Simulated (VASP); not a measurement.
# TaRu (P4mm) in VASP: further runs

TaRu is run at these levels: r2SCAN; tasks: single point.

Program: VASP 6.6.1. These are calculated values, not measurements. Logs are shortened: lines on timing, memory, paths and dates and some standing lists are left out, and cuts for length are marked.

## Step 1: The cell of the first run

Symmetry: P4mm, No. 99, tetragonal system. Conventional cell: a = 3.053 Å, b = 3.053 Å, c = 3.389 Å, α = 90.00°, β = 90.00°, γ = 90.00°. Ta (site symmetry 4mm) has 8 Ru at 2.67 to 2.82 Å and 6 Ta at 3.05 to 3.39 Å within 3.5 Å. Ru (site symmetry 4mm) has 8 Ta at 2.67 to 2.82 Å and 6 Ru at 3.05 to 3.39 Å within 3.5 Å.

## Step 2: Single point, r2SCAN (all Ta atoms moved +0.125 Å, as atom 1 along Cartesian [0 0 1])

POSCAR

```
TaRu
1.0
    3.0530000000      0.0000000000      0.0000000000
    0.0000000000      3.0530000000      0.0000000000
    0.0000000000      0.0000000000      3.3890000000
Ta Ru
1 1
Direct
    0.5000000000      0.5000000000      0.5368840366
    0.0000000000      0.0000000000      0.0000000000
```

INCAR.step1

```
  PREC = Accurate
  ENCUT = 520
  ISMEAR = 0
  SIGMA = 0.15
  LREAL = False
  LASPH = True
  NELM = 60
  NBANDS = 20
  GGA = PE
  ALGO = Normal
  EDIFF = 1E-4
  LWAVE = True
  LCHARG = False
```

INCAR.step2

```
  PREC = Accurate
  ENCUT = 520
  EDIFF = 1E-6
  ISMEAR = 0
  SIGMA = 0.15
  LREAL = False
  LASPH = True
  NELM = 60
  ALGO = Normal
  ISIF = 2
  LWAVE = False
  LCHARG = True
  METAGGA = R2SCAN
  LMIXTAU = True
  LELF = True
  LVHAR = True
  NBANDS = 20
  ISTART = 1
```

KPOINTS

```
Automatic mesh
0
Gamma
  16 16 14
```

Potentials or basis: VASP PAW PBE potentials, release 64 (Ta_pv, Ru_pv).

The run is started by

```bash
$ cat potpaw_PBE.64/Ta_pv/POTCAR potpaw_PBE.64/Ru_pv/POTCAR > POTCAR
$ cp INCAR.step1 INCAR
$ mpirun -np 1 vasp_std > vasp.out
$ cp INCAR.step2 INCAR
$ mpirun -np 1 vasp_std > vasp.out
```

OUTCAR:

```text
PREC = Accurate
   ENCUT = 520
   EDIFF = 1E-6
   ISMEAR = 0
   LREAL = False
   LASPH = True
   NELM = 60
   ISIF = 2
   METAGGA = R2SCAN
   ISTART = 1

 ion  position               nearest neighbor table
   1  0.500  0.500  0.537-   2 2.67   2 2.67   2 2.67   2 2.67   2 2.82   2 2.82   2 2.82   2 2.82

   2  0.000  0.000  0.000-   1 2.67   1 2.67   1 2.67   1 2.67   1 2.82   1 2.82   1 2.82   1 2.82

  LATTYP: Found a simple tetragonal cell.
 ALAT       =     3.0530000000
 C/A-ratio  =     1.1100556829

  Lattice vectors:

 A1 = (   3.0530000000,   0.0000000000,   0.0000000000)
 A2 = (   0.0000000000,   3.0530000000,   0.0000000000)
 A3 = (   0.0000000000,   0.0000000000,   3.3890000000)

Analysis of symmetry for initial positions (statically):
=====================================================================
 Subroutine PRICEL returns:
 Original cell was already a primitive cell.

 Routine SETGRP: Setting up the symmetry group for a
 simple tetragonal supercell.

 Subroutine GETGRP returns: Found  8 space group operations
 (whereof  8 operations were pure point group operations)
 out of a pool of 16 trial point group operations.

The static configuration has the point symmetry C_4v.

Analysis of symmetry for dynamics (positions and initial velocities):
=====================================================================
 Subroutine PRICEL returns:
 Original cell was already a primitive cell.

 Routine SETGRP: Setting up the symmetry group for a
 simple tetragonal supercell.

 Subroutine GETGRP returns: Found  8 space group operations
 (whereof  8 operations were pure point group operations)
 out of a pool of 16 trial point group operations.

The dynamic configuration has the point symmetry C_4v.

 Subroutine INISYM returns: Found  8 space group operations
 (whereof  8 operations are pure point group operations),
 and found     1 'primitive' translations

----------------------------------------------------------------------------------------

                                     Primitive cell

  volume of cell :      31.5882

  direct lattice vectors                    reciprocal lattice vectors
     3.053000000  0.000000000  0.000000000     0.327546675  0.000000000  0.000000000
     0.000000000  3.053000000  0.000000000     0.000000000  0.327546675  0.000000000
     0.000000000  0.000000000  3.389000000     0.000000000  0.000000000  0.295072293

  length of vectors
     3.053000000  3.053000000  3.389000000     0.327546675  0.327546675  0.295072293

[... 72 lines left out ...]
   ISTART =      1    job   : 0-new  1-cont  2-samecut
   ICHARG =      0    charge: 1-file 2-atom 10-const
   ISPIN  =      1    spin polarized calculation?
   LNONCOLLINEAR =      F non collinear calculations
   LSORBIT =      F    spin-orbit coupling
   LASPH  =      T    aspherical Exc in radial PAW
   ENCUT  =  520.0 eV  38.22 Ry    6.18 a.u.   5.68  5.68  6.30*2*pi/ulx,y,z
   NELM   =     60;   NELMIN=  2; NELMDL=  0     # of ELM steps
   EDIFF  = 0.1E-05   stopping-criterion for ELM
   LREAL  =      F    real-space projection
[... 7 lines left out ...]
   TEBEG  =    0.0;   TEEND  =   0.0 temperature during run
   PSTRESS=    0.0 pullay stress
   NELECT =      25.0000    total number of electrons
   NUPDOWN=      -1.0000    fix difference up-down
   EMIN   =  10.00;   EMAX   =-10.00  energy-range for DOS
   EFERMI =   0.00;   METHOD = LEGACY
   ISMEAR =     0;   SIGMA  =   0.15  broadening in eV -4-tet -1-fermi 0-gaus
   EFERMI_NEDOS =   21; number of points for ismear=-14 and -15
   IALGO  =     38    algorithm
   IMIX   =      4    mixing-type and parameters
     AMIX     =   0.40;   BMIX     =  1.00
     AMIX_MAG =   1.60;   BMIX_MAG =  1.00
  volume/ion in A,a.u.               =      15.79       106.58
  Fermi-wavevector in a.u.,A,eV,Ry     =   1.514304  2.861620 31.199751  2.293117
  Thomas-Fermi vector in A             =   2.623980
   LORBIT       =      0    0 simple, 1 ext, 2 COOP (PROOUT), +10 PAW based schemes
   METAGGA = R2SCAN    functional components
   LHFCALC =     F    Hartree Fock is set to
   AEXX    =    0.0000 exact exchange contribution
   IVDW    =     0    specifies the selected vdW correction
   LEPSILON=     F    determine dielectric tensor
   LRPA    =     F    only Hartree local field effects (RPA)
 non-spin polarized calculation
 Gauss-broadening in eV      SIGMA  =   0.15
  energy-cutoff  :      520.00
  volume of cell :       31.59
 maximum number of plane-waves:       870
 NGX is ok and might be reduce to    24
   NGX = 11   NGY = 11   NGZ = 13

 number of electron      25.0000006 magnetization

 Free energy of the ion-electron system (eV)
  ---------------------------------------------------
  ext. energy  EPLUGINS =         0.00000000
  ---------------------------------------------------
  free energy    TOTEN  =       -74.67116520 eV

  energy without entropy =      -74.65294260  energy(sigma->0) =      -74.66205390

 E-fermi :   9.3177     XC(G=0): -14.4823

 val. band max:        9.3142224224   @ k =   0.5000   0.1875   0.0714
 cond. band min:       9.3225224856   @ k =   0.3750   0.0000   0.3571
 fundamental gap:      0.0083000632
 Fermi energy:         9.3176779881

 k-point     1 :       0.0000    0.0000    0.0000
  band No.  band energies     occupation
      1     -35.0894      2.00000
      2     -35.0686      2.00000
      3     -35.0686      2.00000
      4     -26.8466      2.00000
      5     -26.7038      2.00000
      6     -26.7038      2.00000
[... 541 lines left out ...]
     19      17.9848      0.00000
     20      19.6646      0.00000

 [... further k-points ...]

------------------------ aborting loop because EDIFF is reached ----------------------------------------

  FORCE on cell =-STRESS in cart. coord.  units (eV):
  Direction    XX          YY          ZZ          XY          YZ          ZX
  --------------------------------------------------------------------------------------
  -------------------------------------------------------------------------------------
  Total        0.1224995      0.1224995      0.3990622      0.0000000      0.0000000      0.0000000
  in kB        6.2132631      6.2132631     20.2407220      0.0000000      0.0000000      0.0000000
  external PRESSURE =      10.8890827 kB  Pullay stress =       0.0000000 kB

 VOLUME and BASIS-vectors are now :
 -----------------------------------------------------------------------------
  energy-cutoff  :      520.00
  volume of cell :       31.59
      direct lattice vectors                 reciprocal lattice vectors
     3.053000000  0.000000000  0.000000000     0.327546675  0.000000000  0.000000000
     0.000000000  3.053000000  0.000000000     0.000000000  0.327546675  0.000000000
     0.000000000  0.000000000  3.389000000     0.000000000  0.000000000  0.295072293

 POSITION                                       TOTAL-FORCE (eV/Angst)
 -----------------------------------------------------------------------------------
      1.52650      1.52650      1.81950        -0.000000     -0.000000     -0.731167
      0.00000      0.00000      0.00000         0.000000      0.000000      0.731167
 -----------------------------------------------------------------------------------
    total drift:                                0.000000     -0.000000     -0.000111

  FREE ENERGIE OF THE ION-ELECTRON SYSTEM (eV)
  ---------------------------------------------------
  free  energy   TOTEN  =       -74.6711651969 eV

  energy  without entropy=      -74.6529426027  energy(sigma->0) =      -74.66205390
```

Run time: 4.9 min. Hardware: 1 thread of Intel Xeon Platinum 8488C (Sapphire Rapids), shared host; peak memory 0.33 GiB.

Results:

- Free energy: -74.6712 eV
- Pressure: 1.1 GPa
- Largest force: 0.731 eV/Å
- Band gap on the k mesh: zero (an odd number of electrons rules out a gap without spin polarisation)

Forces in eV/Å, atoms in the order of the input:
```
Ta   0.000  0.000 -0.731
Ru   0.000  0.000  0.731
```

Caveat: the cell differs from its parent crystal (all Ta atoms moved +0.125 Å, as atom 1 along Cartesian [0 0 1]); the PAW data sets were made with another functional, which shifts forces and pressure a little; spin-orbit coupling is left out, which moves the levels of the heavy elements.

## Step 3: Single point, r2SCAN (all Ta atoms moved +0.438 Å, as atom 1 along Cartesian [0 0 1])

Changes to POSCAR since step 2:

```diff
@@ -8,3 +8,3 @@
 Direct
-    0.5000000000      0.5000000000      0.5368840366
+    0.5000000000      0.5000000000      0.6290941281
     0.0000000000      0.0000000000      0.0000000000
```

INCAR.step1

```
PREC = Accurate ; ENCUT = 520
ISMEAR = 0 ; SIGMA = 0.15
LREAL = False ; LASPH = True
NELM = 100 ; NBANDS = 20
GGA = PE ; ALGO = Normal
EDIFF = 1E-4 ; LWAVE = True
LCHARG = False
```

INCAR.step2

```
PREC = Accurate ; ENCUT = 520
EDIFF = 1E-6 ; ISMEAR = 0
SIGMA = 0.15 ; LREAL = False
LASPH = True ; NELM = 100
ALGO = Normal ; ISIF = 2
LWAVE = False ; LCHARG = False
METAGGA = R2SCAN ; LMIXTAU = True
NBANDS = 20 ; ISTART = 1
```

KPOINTS is that of step 2.

Potentials or basis: VASP PAW PBE potentials, release 64 (Ta_pv, Ru_pv).

The run is started by

```bash
$ cat potpaw_PBE.64/Ta_pv/POTCAR potpaw_PBE.64/Ru_pv/POTCAR > POTCAR
$ cp INCAR.step1 INCAR
$ mpirun -np 1 vasp_std > vasp.out
$ cp INCAR.step2 INCAR
$ mpirun -np 1 vasp_std > vasp.out
```

OUTCAR:

```text
PREC = Accurate
   ENCUT = 520
   EDIFF = 1E-6
   ISMEAR = 0
   LREAL = False
   LASPH = True
   NELM = 100
   ISIF = 2
   METAGGA = R2SCAN
   ISTART = 1

 ion  position               nearest neighbor table
   1  0.500  0.500  0.629-   2 2.50   2 2.50   2 2.50   2 2.50   2 3.03   2 3.03   2 3.03   2 3.03

   2  0.000  0.000  0.000-   1 2.50   1 2.50   1 2.50   1 2.50   1 3.03   1 3.03   1 3.03   1 3.03

  LATTYP: Found a simple tetragonal cell.
 ALAT       =     3.0530000000
 C/A-ratio  =     1.1100556829

  Lattice vectors:

 A1 = (   3.0530000000,   0.0000000000,   0.0000000000)
 A2 = (   0.0000000000,   3.0530000000,   0.0000000000)
 A3 = (   0.0000000000,   0.0000000000,   3.3890000000)

Analysis of symmetry for initial positions (statically):
=====================================================================
 Subroutine PRICEL returns:
 Original cell was already a primitive cell.

 Routine SETGRP: Setting up the symmetry group for a
 simple tetragonal supercell.

 Subroutine GETGRP returns: Found  8 space group operations
 (whereof  8 operations were pure point group operations)
 out of a pool of 16 trial point group operations.

The static configuration has the point symmetry C_4v.

Analysis of symmetry for dynamics (positions and initial velocities):
=====================================================================
 Subroutine PRICEL returns:
 Original cell was already a primitive cell.

 Routine SETGRP: Setting up the symmetry group for a
 simple tetragonal supercell.

 Subroutine GETGRP returns: Found  8 space group operations
 (whereof  8 operations were pure point group operations)
 out of a pool of 16 trial point group operations.

The dynamic configuration has the point symmetry C_4v.

 Subroutine INISYM returns: Found  8 space group operations
 (whereof  8 operations are pure point group operations),
 and found     1 'primitive' translations

[... 111 lines left out ...]
   IALGO  =     38    algorithm
   IMIX   =      4    mixing-type and parameters
     AMIX     =   0.40;   BMIX     =  1.00
     AMIX_MAG =   1.60;   BMIX_MAG =  1.00
  volume/ion in A,a.u.               =      15.79       106.58
  Fermi-wavevector in a.u.,A,eV,Ry     =   1.514304  2.861620 31.199751  2.293117
  Thomas-Fermi vector in A             =   2.623980
   LORBIT       =      0    0 simple, 1 ext, 2 COOP (PROOUT), +10 PAW based schemes
   METAGGA = R2SCAN    functional components
   LHFCALC =     F    Hartree Fock is set to
   AEXX    =    0.0000 exact exchange contribution
   IVDW    =     0    specifies the selected vdW correction
   LEPSILON=     F    determine dielectric tensor
   LRPA    =     F    only Hartree local field effects (RPA)
 non-spin polarized calculation
 Gauss-broadening in eV      SIGMA  =   0.15
  energy-cutoff  :      520.00
  volume of cell :       31.59
 maximum number of plane-waves:       870
 NGX is ok and might be reduce to    24
   NGX = 11   NGY = 11   NGZ = 13

 number of electron      25.0000007 magnetization

 Free energy of the ion-electron system (eV)
  ---------------------------------------------------
  ext. energy  EPLUGINS =         0.00000000
  ---------------------------------------------------
  free energy    TOTEN  =       -74.03022824 eV

  energy without entropy =      -74.00402713  energy(sigma->0) =      -74.01712769

 E-fermi :   9.2385     XC(G=0): -14.3817

 val. band max:        9.2364286756   @ k =   0.3750   0.2500   0.0714
 cond. band min:       9.2395827920   @ k =   0.4375   0.0625   0.5000
 fundamental gap:      0.0031541164
 Fermi energy:         9.2384742936

 k-point     1 :       0.0000    0.0000    0.0000
  band No.  band energies     occupation
      1     -35.2172      2.00000
      2     -35.2172      2.00000
      3     -35.0868      2.00000
      4     -26.7031      2.00000
      5     -26.5383      2.00000
      6     -26.5383      2.00000
[... 541 lines left out ...]
     19      18.1123      0.00000
     20      20.0744      0.00000

 [... further k-points ...]

------------------------ aborting loop because EDIFF is reached ----------------------------------------

  FORCE on cell =-STRESS in cart. coord.  units (eV):
  Direction    XX          YY          ZZ          XY          YZ          ZX
  --------------------------------------------------------------------------------------
  -------------------------------------------------------------------------------------
  Total        3.7348708      3.7348708      2.5056420      0.0000000      0.0000000      0.0000000
  in kB      189.4353344    189.4353344    127.0879659      0.0000000      0.0000000      0.0000000
  external PRESSURE =     168.6528782 kB  Pullay stress =       0.0000000 kB

 VOLUME and BASIS-vectors are now :
 -----------------------------------------------------------------------------
  energy-cutoff  :      520.00
  volume of cell :       31.59
      direct lattice vectors                 reciprocal lattice vectors
     3.053000000  0.000000000  0.000000000     0.327546675  0.000000000  0.000000000
     0.000000000  3.053000000  0.000000000     0.000000000  0.327546675  0.000000000
     0.000000000  0.000000000  3.389000000     0.000000000  0.000000000  0.295072293

 POSITION                                       TOTAL-FORCE (eV/Angst)
 -----------------------------------------------------------------------------------
      1.52650      1.52650      2.13200        -0.000000      0.000000     -3.293485
      0.00000      0.00000      0.00000         0.000000     -0.000000      3.293485
 -----------------------------------------------------------------------------------
    total drift:                                0.000000     -0.000000     -0.000162

  FREE ENERGIE OF THE ION-ELECTRON SYSTEM (eV)
  ---------------------------------------------------
  free  energy   TOTEN  =       -74.0302282426 eV

  energy  without entropy=      -74.0040271319  energy(sigma->0) =      -74.01712769
```

OUTCAR.step1:

```text
PREC = Accurate
   ENCUT = 520
   ISMEAR = 0
   LREAL = False
   LASPH = True
[... 776 lines left out ...]
      1.52650      1.52650      2.13200         0.000000     -0.000000     -3.389728
      0.00000      0.00000      0.00000        -0.000000      0.000000      3.389728
 -----------------------------------------------------------------------------------
    total drift:                                0.000000     -0.000000     -0.002732

  FREE ENERGIE OF THE ION-ELECTRON SYSTEM (eV)
  ---------------------------------------------------
  free  energy   TOTEN  =       -20.9727163396 eV

  energy  without entropy=      -20.9449728563  energy(sigma->0) =      -20.95884460
```

OSZICAR.step1:

```text
N       E                     dE             d eps       ncg     rms          rms(c)
DAV:   1     0.234515778099E+03    0.23452E+03   -0.14221E+04 14400   0.129E+03
DAV:   2    -0.161795091986E+02   -0.25070E+03   -0.24520E+03 15584   0.401E+02
DAV:   3    -0.218979449764E+02   -0.57184E+01   -0.56529E+01 16768   0.625E+01
DAV:   4    -0.219416683544E+02   -0.43723E-01   -0.43668E-01 16856   0.550E+00
DAV:   5    -0.219424410379E+02   -0.77268E-03   -0.77217E-03 17796   0.627E-01    0.194E+01
DAV:   6    -0.211682514628E+02    0.77419E+00   -0.10135E+00 16304   0.946E+00    0.878E+00
DAV:   7    -0.210167103498E+02    0.15154E+00   -0.75309E-01 16020   0.602E+00    0.197E+00
DAV:   8    -0.209758989825E+02    0.40811E-01   -0.25300E-01 16516   0.310E+00    0.805E-01
DAV:   9    -0.209726635451E+02    0.32354E-02   -0.10580E-02 16680   0.952E-01    0.184E-01
DAV:  10    -0.209727163396E+02   -0.52795E-04   -0.26277E-04 16684   0.145E-01
   1 F= -.20972716E+02 E0= -.20958845E+02  d E =-.277435E-01
```

Run time: 4.9 min. Hardware: 1 thread of Intel Xeon Platinum 8488C (Sapphire Rapids), shared host; peak memory 0.33 GiB.

What came out:

* Free energy: -74.0302 eV
* Pressure: 16.9 GPa
* Largest force: 3.293 eV/Å
* Band gap on the k mesh: zero (an odd number of electrons rules out a gap without spin polarisation)

Forces on the atoms (eV/Å):
```
Ta   0.000  0.000 -3.293
Ru   0.000  0.000  3.293
```

Stress tensor (GPa, compression positive):
```
18.94  0.00  0.00
 0.00 18.94  0.00
 0.00  0.00 12.71
```

Levels at points of the mesh, in eV from the Fermi level:
```tsv
k point	band 10	band 11	band 12	band 13	band 14	band 15
(0.00, 0.00, 0.00)	-2.50	-2.16	-2.16	0.29	1.27	3.81
(0.50, 0.00, 0.00)	-4.43	-3.00	-2.54	0.28	1.08	1.70
(0.50, 0.50, 0.00)	-4.12	0.14	0.50	1.43	1.43	2.13
(0.00, 0.00, 0.50)	-2.11	-1.99	-1.99	-0.88	-0.67	1.00
(0.50, 0.00, 0.50)	-3.91	-0.54	-0.40	-0.15	1.85	2.68
(0.50, 0.50, 0.50)	-3.18	-2.42	-2.42	-0.29	0.18	4.24
```

Caveat: the cell differs from its parent crystal (all Ta atoms moved +0.438 Å, as atom 1 along Cartesian [0 0 1]); the stress differs along the axes, from 13 to 19 GPa; the PAW data sets were made with another functional, which shifts forces and pressure a little; spin-orbit coupling is left out, which moves the levels of the heavy elements.

[end of part 1 of 2]
